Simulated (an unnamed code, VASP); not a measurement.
## MoPt: VASP beside the unnamed code

```
Mo Pt
1.0
     4.50432    0.00000    0.00000
     0.00000    2.73097    0.00000
     0.00000    0.00000    4.99878
Mo Pt
2 2
Direct
  0.25000 0.00000 0.16194
  0.75000 0.00000 0.83806
  0.25000 0.50000 0.66358
  0.75000 0.50000 0.33642
```

The cell comes from a database or a generator and needn't be the stable form of this composition.

Alike in both runs: functional PBE; k mesh 4 × 6 × 4; occupations gaussian, width 0.1 eV; no spin polarisation.

The unnamed code relaxed the structure, and its values are those at the end. VASP's run is a single point on that final structure, the one shown.

|  | VASP | unnamed code |
| --- | --- | --- |
| version | VASP 6.6.1 | unnamed code |
| potentials or method | VASP PAW PBE potentials, release 64 (Mo_sv, Pt) | scalar-relativistic, plane waves, PAW |
| plane-wave cutoff (eV) | 520 | 420 |
| valence electrons in the cell | 48 | 64 |

|  | VASP | unnamed code | unnamed code less VASP |
| --- | --- | --- | --- |
| gap on the k mesh at the Fermi level (eV) | none | none | - |
| pressure (GPa) | -0.3 | -0.3 | +0.04 |
| rms of the force components (eV/Å) | 0.005 | 0.004 | -0.0012 |

A gap of «none» marks a metal or a gap that the smearing closes. The two sets of potentials don't hold the same shells in valence.

Caveats: the k mesh is coarse (spacing up to 0.38 Å⁻¹), so the values aren't converged. Spin-orbit coupling is left out, which matters for the levels of Pt.
